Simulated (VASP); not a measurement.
The system is ScIr.

```
Sc Ir
1.0
     3.20600    0.00000    0.00000
     0.00000    3.20600    0.00000
     0.00000    0.00000    3.20600
Sc Ir
1 1
Cartesian
  1.9467 1.6454 1.7652
  2.8623 3.1636 3.0438
```

The cell isn't the ideal one: all atoms moved at random, sigma 0.15 Å a component.

- Program: VASP 6.6.1
- Task: relaxation of cell and atoms
- Functional: PBE
- Potentials or basis: VASP PAW PBE potentials, release 64 (Sc_sv, Ir)
- Cutoff: 600 eV
- k mesh: 8 × 8 × 8
- Occupations: methfessel-paxton, width 0.2 eV
- Spin: no spin polarisation

At the start: pressure 36.7 GPa; volume 16.48 Å³/atom.

How do energy, volume and symmetry change on relaxing?

Over 21 steps the energy falls by 1105.8 meV/atom and the volume is 16.86 Å³/atom (+2.3 %); space group P4/mmm (No. 123, to 0.05 Å).

The path:
| step | energy change (eV) | largest force (eV/Å) | pressure (GPa) | volume (Å³) |
| --- | --- | --- | --- | --- |
| 1 | 0.0000 | 6.5108 | 36.71 | 32.95 |
| 2 | 0.4436 | 0.3183 | -24.92 | 53.61 |
| 3 | -1.4249 | 1.0953 | -12.98 | 40.27 |
| 4 | -1.4623 | 1.3165 | -10.32 | 39.40 |
| 5 | -1.4727 | 1.5789 | -7.21 | 38.53 |
| 6 | -1.8153 | 1.5795 | -0.93 | 35.25 |
| 7 | -1.9119 | 1.2084 | 12.17 | 32.09 |
| 8 | -1.9217 | 1.3311 | 8.60 | 32.76 |
| 9 | -2.0877 | 0.6263 | 5.78 | 32.86 |
| 10 | -2.1468 | 0.0575 | 4.50 | 32.93 |
| 11 | -2.1481 | 0.0987 | 4.40 | 32.95 |
| 12 | -2.1945 | 0.0369 | -1.16 | 33.98 |
| 13 | -2.1970 | 0.0262 | -2.75 | 34.32 |
| 14 | -2.2095 | 0.0249 | -0.68 | 33.87 |
| 15 | -2.2103 | 0.0280 | -0.01 | 33.72 |
| 16 | -2.2103 | 0.0283 | 0.06 | 33.71 |
| 17 | -2.2112 | 0.0216 | 0.07 | 33.71 |
| 18 | -2.2116 | 0.0142 | 0.09 | 33.70 |
| 19 | -2.2116 | 0.0096 | -0.06 | 33.73 |
| 20 | -2.2116 | 0.0082 | -0.09 | 33.74 |
| 21 | -2.2116 | 0.0034 | 0.00 | 33.72 |

Final structure:
```
Sc Ir
1.0
     3.13919    0.00145   -0.00201
    -0.00156    3.42256   -0.00018
     0.00117    0.00001    3.13858
Sc Ir
1 1
Cartesian
  1.5697 1.7120 1.5683
  3.1385 3.4240 3.1362
```

The PBE cell relaxation behind this (2 atoms in its input) took 12 min of wall time on one MPI rank of Intel Xeon 6975P-C (Granite Rapids). Launch command: `mpirun -np 1 vasp_std > vasp.out`. The host was shared with other jobs.
